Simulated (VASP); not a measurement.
# HfO2 (Fm-3m): a series in a change of volume, part 2 of 3

How do the elastic response and the band edges of HfO2 follow a change of volume?

VASP 6.6.1, plane waves and PAW; the level of theory is named at each step.

So far: The starting structure; Relax the crystal, PBEsol; Relax at fixed volume, PBEsol.

**4. Dielectric response, PBEsol**

Linear response gives the dielectric tensors, Born charges and zone-centre modes.

Level: PBEsol; plane waves and PAW (Hf_sv_GW, O).

Input file INCAR:

```
SYSTEM = HfO2
PREC = Accurate
ENCUT = 600
EDIFF = 1E-08
NELM = 120
ISMEAR = 0
SIGMA = 0.02
LREAL = .FALSE.
ALGO = Normal
GGA = PS
NBANDS = 18
LASPH = .TRUE.
LWAVE = .FALSE.
LCHARG = .FALSE.
KPAR = 4
LEPSILON = .TRUE.
IBRION = 8
NSW = 1
```

Input file POSCAR:

```
HfO2
1.0
    0.0000000000      2.5680448498      2.5680448498
    2.5680448498      0.0000000000      2.5680448498
    2.5680448498      2.5680448498      0.0000000000
Hf O
1 2
Direct
    0.0000000000      0.0000000000      0.0000000000
    0.2500000000      0.2500000000      0.2500000000
    0.7500000000      0.7500000000      0.7500000000
```

Input file KPOINTS:

```
Automatic mesh
0
Gamma
8 8 8
0 0 0
```

PAW data sets: Hf_sv_GW and O (PBE family, release 64).

Started as:

```
mpirun -np 4 vasp_std
```

Log:

```text
[... set-up lines as in an earlier step ...]
 entering main loop
       N       E                     dE             d eps       ncg     rms          rms(c)
DAV:   1     0.162465751829E+03    0.16247E+03   -0.15655E+04  1044   0.149E+03
DAV:   2    -0.331327279595E+02   -0.19560E+03   -0.19088E+03  1406   0.336E+02
DAV:   3    -0.410538542748E+02   -0.79211E+01   -0.78978E+01  1256   0.698E+01
DAV:   4    -0.410862998773E+02   -0.32446E-01   -0.32432E-01  1372   0.512E+00
[...]
DAV:  15    -0.342661833692E+02   -0.55773E-07   -0.43312E-08  1078   0.146E-03    0.484E-03
DAV:  16    -0.342661833926E+02   -0.23400E-07   -0.24870E-08   938   0.114E-03    0.503E-03
DAV:  17    -0.342661833860E+02    0.65920E-08   -0.15339E-09   554   0.329E-04
   1 F= -.34266183E+02 E0= -.34266183E+02  d E =-.156174E-56
 Linear response reoptimize wavefunctions to high precision
DAV:   1    -0.342661833853E+02    0.71350E-09   -0.10790E-10   604   0.887E-05
DAV:   2    -0.342661833852E+02    0.74579E-10   -0.19170E-11   544   0.245E-05
 Linear response G [H, r] |phi>, progress :
  Direction:   1
       N       E                     dE             d eps       ncg     rms
RMM:   1    -0.104297726335E+03   -0.10430E+03    0.28158E+02  2419   0.106E+02
RMM:   2    -0.102574378350E+03    0.17233E+01   -0.13328E+01  1810   0.223E+01
RMM:   3    -0.102577778800E+03   -0.34005E-02   -0.89383E-01  2055   0.407E+00
RMM:   4    -0.102580092974E+03   -0.23142E-02   -0.22535E-02  2063   0.573E-01
[...]
RMM:  12    -0.102580164670E+03    0.13011E-06    0.19966E-05  1078   0.167E-04
RMM:  13    -0.102580164663E+03    0.71208E-08    0.71037E-06  1069   0.166E-04
RMM:  14    -0.102580164655E+03    0.84293E-08    0.25591E-05  1004   0.167E-04
 Linear response G [H, r] |phi>, progress :
  Direction:   2
       N       E                     dE             d eps       ncg     rms
RMM:   1    -0.100685657343E+03   -0.10069E+03    0.30241E+02  2421   0.105E+02
RMM:   2    -0.991657596467E+02    0.15199E+01   -0.13258E+01  1844   0.219E+01
RMM:   3    -0.991726590068E+02   -0.68994E-02   -0.87030E-01  2064   0.402E+00
RMM:   4    -0.991741192726E+02   -0.14603E-02   -0.23817E-02  2062   0.568E-01
[...]
RMM:  12    -0.991741996116E+02    0.73862E-08   -0.30077E-06  1076   0.162E-04
RMM:  13    -0.991741996297E+02   -0.18075E-07   -0.13730E-06  1054   0.162E-04
RMM:  14    -0.991741996142E+02    0.15423E-07   -0.10552E-06  1012   0.162E-04
 Linear response G [H, r] |phi>, progress :
  Direction:   3
       N       E                     dE             d eps       ncg     rms
RMM:   1    -0.104314725411E+03   -0.10431E+03    0.24970E+02  2348   0.104E+02
RMM:   2    -0.102587850719E+03    0.17269E+01   -0.99670E+00  1726   0.199E+01
RMM:   3    -0.102583904540E+03    0.39462E-02   -0.51831E-01  1951   0.313E+00
[...]
RMM:  10    -0.433560367624E+00    0.27300E-05    0.17944E-09  3473   0.185E-04    0.263E-05
RMM:  11    -0.433560959321E+00   -0.59170E-06    0.12366E-08  1978   0.445E-05    0.116E-05
RMM:  12    -0.433561015192E+00   -0.55870E-07   -0.72991E-10  1466   0.474E-05    0.458E-06
 change of polarisation eV/A/(eV/A) component  2 :     0.009     0.817    -0.006
 dielectric tensor                  component  2 :     0.047     5.364    -0.030
 Linear response to external field, progress :
  Direction:   3
       N       E                     dE             d eps       ncg     rms          rms(c)
RMM:   1    -0.413218526451E+00   -0.41322E+00   -0.18892E+00  4692   0.317E+00
RMM:   2    -0.421747287832E+00   -0.85288E-02   -0.13894E-02  3448   0.639E-01    0.110E+00
RMM:   3    -0.415883520639E+00    0.58638E-02   -0.65409E-03  3546   0.610E-01    0.636E-01
RMM:   4    -0.430148263594E+00   -0.14265E-01   -0.73996E-03  3460   0.684E-01    0.947E-02
[...]
RMM:  10    -0.433560365825E+00    0.27318E-05   -0.50956E-09  3480   0.185E-04    0.263E-05
RMM:  11    -0.433560953517E+00   -0.58769E-06    0.30801E-09  1978   0.444E-05    0.115E-05
RMM:  12    -0.433561017157E+00   -0.63639E-07   -0.16718E-08  1480   0.473E-05    0.455E-06
 change of polarisation eV/A/(eV/A) component  3 :     0.001     0.007     0.817
 dielectric tensor                  component  3 :     0.003     0.035     5.364
 Linear response DOF=           2
 Linear response progress:
  Degree of freedom:   1/  2
       N       E                     dE             d eps       ncg     rms          rms(c)
RMM:   1    -0.959517332417E+00   -0.95952E+00    0.13725E+00  3750   0.726E+00
RMM:   2    -0.958224575117E+00    0.12928E-02   -0.15384E-02  3169   0.981E-01    0.237E-01
RMM:   3    -0.956533548607E+00    0.16910E-02   -0.66519E-04  3922   0.172E-01    0.118E-01
RMM:   4    -0.954883223665E+00    0.16503E-02   -0.27018E-04  3940   0.135E-01    0.317E-02
[...]
RMM:  11    -0.954667574043E+00    0.23487E-07   -0.84870E-08  4353   0.158E-05    0.542E-06
RMM:  12    -0.954667493334E+00    0.80710E-07   -0.43208E-08  4174   0.752E-06    0.185E-06
RMM:  13    -0.954667499074E+00   -0.57403E-08   -0.17325E-08  3322   0.254E-06    0.114E-06
 first order change of Fermi-energy   0.84043E-04
 force on displaced ion       1 direction 1 :  -3.318   0.000   0.000
 Born effective charge ion    1 direction 1 :   5.538   0.000   0.000
 Linear response progress:
  Degree of freedom:   2/  2
       N       E                     dE             d eps       ncg     rms          rms(c)
RMM:   1    -0.372706726874E+00   -0.37271E+00    0.21997E-01  7092   0.340E+00
RMM:   2    -0.362789064435E+00    0.99177E-02   -0.17631E-02  5678   0.687E-01    0.275E-01
RMM:   3    -0.364033491702E+00   -0.12444E-02   -0.22776E-03  5847   0.210E-01    0.183E-01
RMM:   4    -0.365943798984E+00   -0.19103E-02   -0.66423E-04  5252   0.158E-01    0.266E-02
[...]
RMM:  11    -0.365830506230E+00   -0.11851E-07   -0.66140E-09  6833   0.121E-05    0.915E-06
RMM:  12    -0.365830486856E+00    0.19375E-07   -0.91648E-09  6207   0.584E-06    0.147E-06
RMM:  13    -0.365830489722E+00   -0.28660E-08   -0.55439E-09  5366   0.159E-06    0.793E-07
 first order change of Fermi-energy  -0.26026E-03
 force on displaced ion       2 direction 1 :  -9.226  -0.000  -0.000
 Born effective charge ion    2 direction 1 :  -2.769   0.000   0.000
 Born effective charges drift removed
 Linear response finished
```

Elapsed: 5.5 min, on 4 MPI ranks of AMD EPYC 7R43, shared host; peak memory 1.5 GiB.

Parts of OUTCAR (step 4):

```text
  LATTYP: Found a face centered cubic cell.
 ALAT       =     5.1360896996

 Subroutine GETGRP returns: Found 48 space group operations
 (whereof 48 operations were pure point group operations)

The static configuration has the point symmetry O_h .

 Found     29 irreducible k-points:

   k-points           NKPTS =     29   k-points in BZ     NKDIM =     29   number of bands    NBANDS=     18

   dimension x,y,z NGX =    30 NGY =   30 NGZ =   30
   dimension x,y,z NGXF=    60 NGYF=   60 NGZF=   60

   ENCUT  =  600.0 eV  44.10 Ry    6.64 a.u.   7.25  7.25  7.25*2*pi/ulx,y,z

   NELECT =      24.0000    total number of electrons

  Total       -2.9633026     -2.9633026     -2.9633026     -0.0000000     -0.0000000      0.0000000
  in kB     -140.1679698   -140.1679698   -140.1679698     -0.0000000     -0.0000000      0.0000000
  external PRESSURE =    -140.1679698 kB  Pullay stress =       0.0000000 kB

 POSITION                                       TOTAL-FORCE (eV/Angst)
 -----------------------------------------------------------------------------------
      0.00000      0.00000      0.00000        -0.000000      0.000000     -0.000000
      1.28402      1.28402      1.28402         0.000000      0.000000      0.000000
      3.85207      3.85207      3.85207        -0.000000     -0.000000      0.000000
 -----------------------------------------------------------------------------------
    total drift:                                0.000000     -0.000000      0.000000

 MACROSCOPIC STATIC DIELECTRIC TENSOR (including local field effects in DFT)
 ------------------------------------------------------
           5.363579    -0.000000     0.000000
          -0.000000     5.363579     0.000000
          -0.000000    -0.000000     5.363579
 ------------------------------------------------------

 PIEZOELECTRIC TENSOR (including local field effects)  for field in x, y, z        (C/m^2)
          XX          YY          ZZ          XY          YZ          ZX
  --------------------------------------------------------------------------------
  x     0.00000     0.00000     0.00000     0.00000     0.00000     0.00000
  y     0.00000     0.00000     0.00000     0.00000     0.00000     0.00000
  z     0.00000     0.00000     0.00000     0.00000     0.00000     0.00000

 BORN EFFECTIVE CHARGES (including local field effects) (in |e|, cummulative output)
 ---------------------------------------------------------------------------------
 ion    1
    1     5.53829     0.00000     0.00000
    2     0.00000     5.53829     0.00000
    3     0.00000     0.00000     5.53829
 ion    2
    1    -2.76914     0.00000     0.00000
    2     0.00000    -2.76914     0.00000
    3     0.00000     0.00000    -2.76914
 ion    3
    1    -2.76914     0.00000     0.00000
    2     0.00000    -2.76914     0.00000
    3     0.00000     0.00000    -2.76914

 Eigenvectors and eigenvalues of the dynamical matrix
 ----------------------------------------------------

   1 f  =   16.025044 THz   100.688322 2PiTHz  534.537937 cm-1    66.274228 meV
             X         Y         Z           dx          dy          dz
      0.000000  0.000000  0.000000    -0.000000   -0.000000    0.000000
      1.284022  1.284022  1.284022     0.020522   -0.706809    0.000000
      3.852067  3.852067  3.852067    -0.020522    0.706809    0.000000

   2 f  =   16.025044 THz   100.688322 2PiTHz  534.537937 cm-1    66.274228 meV
             X         Y         Z           dx          dy          dz
      0.000000  0.000000  0.000000    -0.000000    0.000000    0.000000
      1.284022  1.284022  1.284022    -0.000000    0.000000   -0.707107
      3.852067  3.852067  3.852067     0.000000   -0.000000    0.707107

   3 f  =   16.025044 THz   100.688322 2PiTHz  534.537937 cm-1    66.274228 meV
             X         Y         Z           dx          dy          dz
      0.000000  0.000000  0.000000    -0.000000   -0.000000    0.000000
      1.284022  1.284022  1.284022     0.706809    0.020522   -0.000000
      3.852067  3.852067  3.852067    -0.706809   -0.020522    0.000000

   4 f  =    5.440971 THz    34.186628 2PiTHz  181.491252 cm-1    22.502037 meV
             X         Y         Z           dx          dy          dz
      0.000000  0.000000  0.000000    -0.004632    0.003669    0.391729
      1.284022  1.284022  1.284022     0.007692   -0.006093   -0.650508
      3.852067  3.852067  3.852067     0.007692   -0.006093   -0.650508

   5 f  =    5.440971 THz    34.186628 2PiTHz  181.491252 cm-1    22.502037 meV
             X         Y         Z           dx          dy          dz
      0.000000  0.000000  0.000000     0.373742    0.117442    0.003319
      1.284022  1.284022  1.284022    -0.620638   -0.195025   -0.005512
      3.852067  3.852067  3.852067    -0.620638   -0.195025   -0.005512

   6 f  =    5.440971 THz    34.186628 2PiTHz  181.491252 cm-1    22.502037 meV
             X         Y         Z           dx          dy          dz
      0.000000  0.000000  0.000000     0.117398   -0.373738    0.004889
      1.284022  1.284022  1.284022    -0.194951    0.620633   -0.008119
      3.852067  3.852067  3.852067    -0.194951    0.620633   -0.008119

   7 f/i=    0.011043 THz     0.069384 2PiTHz    0.368346 cm-1     0.045669 meV
             X         Y         Z           dx          dy          dz
      0.000000  0.000000  0.000000    -0.003655   -0.920052   -0.002005
      1.284022  1.284022  1.284022    -0.001100   -0.277023   -0.000604
      3.852067  3.852067  3.852067    -0.001100   -0.277023   -0.000604

   8 f/i=    0.011043 THz     0.069384 2PiTHz    0.368346 cm-1     0.045669 meV
             X         Y         Z           dx          dy          dz
      0.000000  0.000000  0.000000     0.918628   -0.003761    0.051207
      1.284022  1.284022  1.284022     0.276594   -0.001132    0.015418
      3.852067  3.852067  3.852067     0.276594   -0.001132    0.015418

   9 f/i=    0.011043 THz     0.069384 2PiTHz    0.368346 cm-1     0.045669 meV
             X         Y         Z           dx          dy          dz
      0.000000  0.000000  0.000000     0.051214    0.001799   -0.918633
      1.284022  1.284022  1.284022     0.015420    0.000542   -0.276596
      3.852067  3.852067  3.852067     0.015420    0.000542   -0.276596

 MACROSCOPIC STATIC DIELECTRIC TENSOR IONIC CONTRIBUTION
 ------------------------------------------------------
          49.564618     0.000000     0.000000
           0.000000    49.564618    -0.000000
           0.000000    -0.000000    49.564618
 ------------------------------------------------------

 ELASTIC MODULI CONTR FROM IONIC RELAXATION (kBar)
 Direction    XX          YY          ZZ          XY          YZ          ZX
 --------------------------------------------------------------------------------
 XX          -0.0000      0.0000      0.0000      0.0000     -0.0000      0.0000
 YY           0.0000     -0.0000     -0.0000      0.0000      0.0000     -0.0000
 ZZ           0.0000     -0.0000     -0.0000     -0.0000      0.0000      0.0000
 XY           0.0000      0.0000     -0.0000   -142.7940     -0.0000     -0.0000
 YZ          -0.0000      0.0000      0.0000     -0.0000   -142.7940      0.0000
 ZX           0.0000     -0.0000      0.0000     -0.0000      0.0000   -142.7940
 --------------------------------------------------------------------------------

 PIEZOELECTRIC TENSOR IONIC CONTR  for field in x, y, z        (C/m^2)
          XX          YY          ZZ          XY          YZ          ZX
  --------------------------------------------------------------------------------
  x    -0.00000     0.00000     0.00000    -0.00000    -0.00000     0.00000
  y     0.00000    -0.00000    -0.00000    -0.00000     0.00000    -0.00000
  z    -0.00000     0.00000     0.00000     0.00000    -0.00000    -0.00000

[... 1 part as in an earlier step ...]

[... 3 further parts left out ...]
```

This run gave:

| Quantity | Value |
| --- | --- |
| ε∞, diagonal | 5.36, 5.36, 5.36 |

**5. Gap at another level, r2SCAN**

The gap is read on the mesh at a level that opens it further.

Level: r2SCAN; plane waves and PAW (Hf_sv_GW, O).

Input file INCAR:

```
SYSTEM = HfO2
PREC = Accurate
ENCUT = 600
EDIFF = 1E-06
NELM = 100
ISMEAR = 0
SIGMA = 0.02
LREAL = .FALSE.
ALGO = Normal
METAGGA = R2SCAN
LASPH = .TRUE.
NBANDS = 16
LWAVE = .FALSE.
LCHARG = .FALSE.
KPAR = 4
```

POSCAR is that of step 4.

KPOINTS is that of step 4.

Started as:

```
mpirun -np 4 vasp_std
```

Log:

```text
[banner, memory and clock lines left out]
running    4 mpi-ranks, on    1 nodes
[...]
[... a notice as in an earlier step ...]

 LDA part: xc-table for (None), standard interpolation
 POSCAR, INCAR and KPOINTS ok, starting setup
[...]
entering main loop
       N       E                     dE             d eps       ncg     rms          rms(c)
DAV:   1     0.140748294754E+03    0.14075E+03   -0.16614E+04   928   0.173E+03
DAV:   2    -0.784413111619E+02   -0.21919E+03   -0.21350E+03  1288   0.378E+02
DAV:   3    -0.854907546710E+02   -0.70494E+01   -0.70450E+01  1192   0.781E+01
DAV:   4    -0.855148916624E+02   -0.24137E-01   -0.24133E-01  1184   0.496E+00
[...]
DAV:  12    -0.711568979522E+02    0.13281E-03   -0.45970E-04  1080   0.140E-01    0.321E-01
DAV:  13    -0.711568773112E+02    0.20641E-04   -0.21229E-04  1144   0.897E-02    0.426E-02
DAV:  14    -0.711568764227E+02    0.88851E-06   -0.31575E-06  1000   0.160E-02
   1 F= -.71156876E+02 E0= -.71156876E+02  d E =-.892670E-39
```

The job ended after 64 s (4 MPI ranks; peak memory 0.6 GiB).

From OUTCAR (step 5):

```text
  Total       -2.7614978     -2.7614978     -2.7614978      0.0000000     -0.0000000      0.0000000
  in kB     -130.6223429   -130.6223429   -130.6223429      0.0000000     -0.0000000      0.0000000
  external PRESSURE =    -130.6223429 kB  Pullay stress =       0.0000000 kB

 POSITION                                       TOTAL-FORCE (eV/Angst)
 -----------------------------------------------------------------------------------
      0.00000      0.00000      0.00000        -0.000000      0.000000     -0.000000
      1.28402      1.28402      1.28402         0.000000      0.000000      0.000000
      3.85207      3.85207      3.85207        -0.000000     -0.000000     -0.000000
 -----------------------------------------------------------------------------------
    total drift:                                0.000000     -0.000000      0.000000

  FREE ENERGIE OF THE ION-ELECTRON SYSTEM (eV)
  ---------------------------------------------------
  free  energy   TOTEN  =       -71.1568764227 eV

  energy  without entropy=      -71.1568764227  energy(sigma->0) =      -71.15687642

[... 1 part as in an earlier step ...]

[... 2 further parts left out ...]
[key lines of the parts left out:]
E-fermi :   6.3629
```

This run gave:

```
energy(sigma→0) of the program : -71.1569 eV
stress, compression positive   : xx, yy, zz -13.06, -13.06, -13.06 GPa
```

The run ends at a pressure of -13.06 GPa.

**6. Gap at another level, TB-mBJ**

The gap is read on the mesh at a level that opens it further.

Level: TB-mBJ; plane waves and PAW (Hf_sv_GW, O).

Edit INCAR of step 5 so:

```diff
@@ -4,3 +4,3 @@
 EDIFF = 1E-06
-NELM = 100
+NELM = 150
 ISMEAR = 0
@@ -9,3 +9,3 @@
 ALGO = Normal
-METAGGA = R2SCAN
+METAGGA = MBJ
 LASPH = .TRUE.
```

POSCAR is that of step 5.

KPOINTS is that of step 5.

Started as:

```
mpirun -np 4 vasp_std
```

Log:

```text
[... set-up lines as in an earlier step ...]
 entering main loop
       N       E                     dE             d eps       ncg     rms          rms(c)
DAV:   1     0.969863154457E+03    0.96986E+03   -0.15774E+04   928   0.166E+03
DAV:   2     0.767567167678E+03   -0.20230E+03   -0.19714E+03  1312   0.352E+02
DAV:   3     0.760850236031E+03   -0.67169E+01   -0.67118E+01  1216   0.728E+01
DAV:   4     0.760763787787E+03   -0.86448E-01   -0.86435E-01  1336   0.787E+00
[...]
DAV:  38     0.772227485224E+03   -0.82299E-05   -0.52164E-11   464   0.598E-05    0.197E-03
DAV:  39     0.772227492024E+03    0.68007E-05   -0.22851E-11   464   0.434E-05    0.468E-04
DAV:  40     0.772227492358E+03    0.33386E-06   -0.87286E-12   464   0.270E-05
   1 F= 0.77222749E+03 E0= 0.77222749E+03  d E =-.119035E-70
```

Elapsed: 72 s, on 4 MPI ranks; peak memory 0.64 GiB.

Parts of OUTCAR (step 6):

```text
  Total       63.8905643     63.8905643     63.8905643      0.0000000      0.0000000      0.0000000
  in kB     3022.1046424   3022.1046424   3022.1046424      0.0000000      0.0000000      0.0000000
  external PRESSURE =    3022.1046424 kB  Pullay stress =       0.0000000 kB

 POSITION                                       TOTAL-FORCE (eV/Angst)
 -----------------------------------------------------------------------------------
      0.00000      0.00000      0.00000         0.000000     -0.000000      0.000000
      1.28402      1.28402      1.28402        -0.000000     -0.000000     -0.000000
      3.85207      3.85207      3.85207        -0.000000      0.000000     -0.000000
 -----------------------------------------------------------------------------------
    total drift:                                0.000000     -0.000000      0.000000

  FREE ENERGIE OF THE ION-ELECTRON SYSTEM (eV)
  ---------------------------------------------------
  free  energy   TOTEN  =       772.2274923583 eV

  energy  without entropy=      772.2274923583  energy(sigma->0) =      772.22749236

[... 2 parts as in an earlier step ...]

[... 1 further part left out ...]
[key lines of the parts left out:]
E-fermi :   7.6196
```

[end of part 2 of 3]

[Lines on the potential files, build, host, timing and source positions are cut from VASP's logs without a mark.]

[Logs are printed without paths, hosts, clocks, repeated set-up lines and the standing remarks that a program may print on its own settings, such as how far it seeks lower states.]

[Hosts, paths, dates, database ids (printed as entryN), source tags and the programs' standing remarks are cut or masked in the printed files.]

[In band tables of VASP the shares of atoms and orbitals are scaled to a sum of 1 inside the atoms' spheres.]
